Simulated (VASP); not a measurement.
# Ir: relaxation of cell and atoms with PBEsol

Crystal: Ir.

```
Ir
1.0
     2.75138    0.00000    0.00000
    -1.37569    2.38276    0.00000
     0.00000    0.00000    4.46229
Ir
2
Direct
  0.66667 0.33333 0.75000
  0.33333 0.66667 0.25000
```

This isn't the form of Ir at room conditions, which is fcc.

```yaml
Program: VASP 6.6.1
Task: relaxation of cell and atoms
Functional: PBEsol
Potentials_or_basis: VASP PAW PBE potentials, release 64 (Ir)
Cutoff: 600 eV
k_mesh: 12 × 12 × 4
Occupations: gaussian, width 0.1 eV
Spin: no spin polarisation
Dipole_correction: no
Further_INCAR_settings: ALGO = Fast; EDIFF = 1e-06; IBRION = 2; EDIFFG = -0.05; NSW = 100; ISIF = 3
```

```json
{"Relaxed volume": "14.13 Å³/atom", "Relaxed cell": "a = 2.715 Å, b = 2.715 Å, c = 4.426 Å, α = 90.00°, β = 90.00°, γ = 120.00°", "Space group after relaxing (to 0.05 Å)": "P6_3/mmc (No. 194)", "Energy gained by relaxing": "19.4 meV/atom", "Ionic steps": "6", "Pressure after relaxing": "0.2 GPa", "Band gap on the k mesh": "none (metal or under the smearing width)"}
```

Stress tensor (GPa, compression positive):
```
 0.40  0.00  0.00
 0.00  0.40  0.00
 0.00  0.00 -0.35
```

The path:
```tsv
step	energy change (eV)	largest force (eV/Å)	pressure (GPa)	volume (Å³)
1	0.0000	0.0000	-12.08	29.25
2	0.6175	0.0000	69.63	24.83
3	-0.0386	0.0000	-0.79	28.32
4	-0.0387	0.0000	-0.08	28.28
5	-0.0387	0.0000	0.13	28.26
6	-0.0388	0.0000	0.15	28.26
```

Final structure:
```
Ir
1.0
     2.71523    0.00000    0.00000
    -1.35761    2.35146    0.00000
     0.00000    0.00000    4.42573
Ir
2
Cartesian
  1.3576 0.7838 3.3193
  0.0000 1.5676 1.1064
```

Levels at points of the mesh, in eV from the Fermi level:
```csv
k point,band 7,band 8,band 9,band 10,band 11,band 12
"(0.00, 0.00, 0.00)",-3.18,-2.31,-2.31,-0.90,0.33,0.33
"(0.50, 0.00, 0.00)",-3.01,0.80,1.01,1.21,3.02,4.47
"(0.00, 0.00, 0.50)",-3.95,-3.95,-0.43,-0.43,-0.43,-0.43
"(0.50, 0.00, 0.50)",-0.97,-0.97,1.04,1.04,2.05,2.05
```

It took 48 s on 1 thread of Intel(R) Xeon(R) 6975P-C (Granite Rapids), with other jobs on the host, peak memory 0.18 GiB.

Caveat: the PAW data sets were made with another functional, which shifts forces and pressure a little; the relaxation stopped at a loose force limit of 0.05 eV/Å, so its end isn't a converged minimum. Spin-orbit coupling is left out, which matters for the levels of Ir.
